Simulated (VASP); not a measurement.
Input of a VASP 6.6.1 run:

The input INCAR:

```
ALGO = Normal
EDIFF = 1E-6
ENCUT = 520
GGA = PE
ISIF = 2
ISMEAR = 0
ISPIN = 2
LASPH = True
LCHARG = False
LDAU = True
LDAUJ = 0 0
LDAUL = 2 -1
LDAUPRINT = 1
LDAUTYPE = 2
LDAUU = 6 0
LMAXMIX = 4
LORBIT = 11
LREAL = False
LWAVE = False
MAGMOM = 0.6 0.6 0 0
NBANDS = 29
NELM = 100
NUPDOWN = 0
PREC = Accurate
SIGMA = 0.05
```

The input KPOINTS:

```
k-points
0
Gamma
  6 5 3
```

POSCAR

```
CuTe
1.0
    3.0999997600      0.0000000000      0.0000000000
    0.0000000000      4.0199996900      0.0000000000
    0.0000000000      0.0000000000      6.8599994700
Cu Te
2 2
Direct
    0.0000000000      0.5000000000      0.4490000000
    0.5000000000      0.0000000000      0.5510000000
    0.0000000000      0.0000000000      0.2230000000
    0.5000000000      0.5000000000      0.7770000000
```

Potentials or basis: VASP PAW PBE potentials, release 64 (Cu, Te).

Launch:

```bash
$ cat potpaw_PBE.64/Cu/POTCAR potpaw_PBE.64/Te/POTCAR > POTCAR
$ mpirun -np 1 vasp_std > vasp.out
```

Question: Predict the largest force.

Answer: 0.451 eV/Å.

Question: Estimate the pressure.

Answer: 5.0 GPa.

Forces in eV/Å, atoms in the order of the input:
```
Cu   0.000  0.000  0.220
Cu   0.000  0.000 -0.220
Te   0.000  0.000 -0.451
Te   0.000  0.000  0.451
```

Caveat: the moment is held away from its start; this functional lacks dispersion, which binds the layers, so the pressure and a relaxed spacing across them are unreliable; the total moment is fixed, so each spin has its own Fermi level; the U is typed as a test and isn't derived for this compound. Spin-orbit coupling is left out, which matters for the levels of Te.

Run time: the PBE+U single point behind this (4 atoms in its input) took 3.8 min of wall time on one MPI rank of AMD EPYC 7571. The host was shared with other jobs.
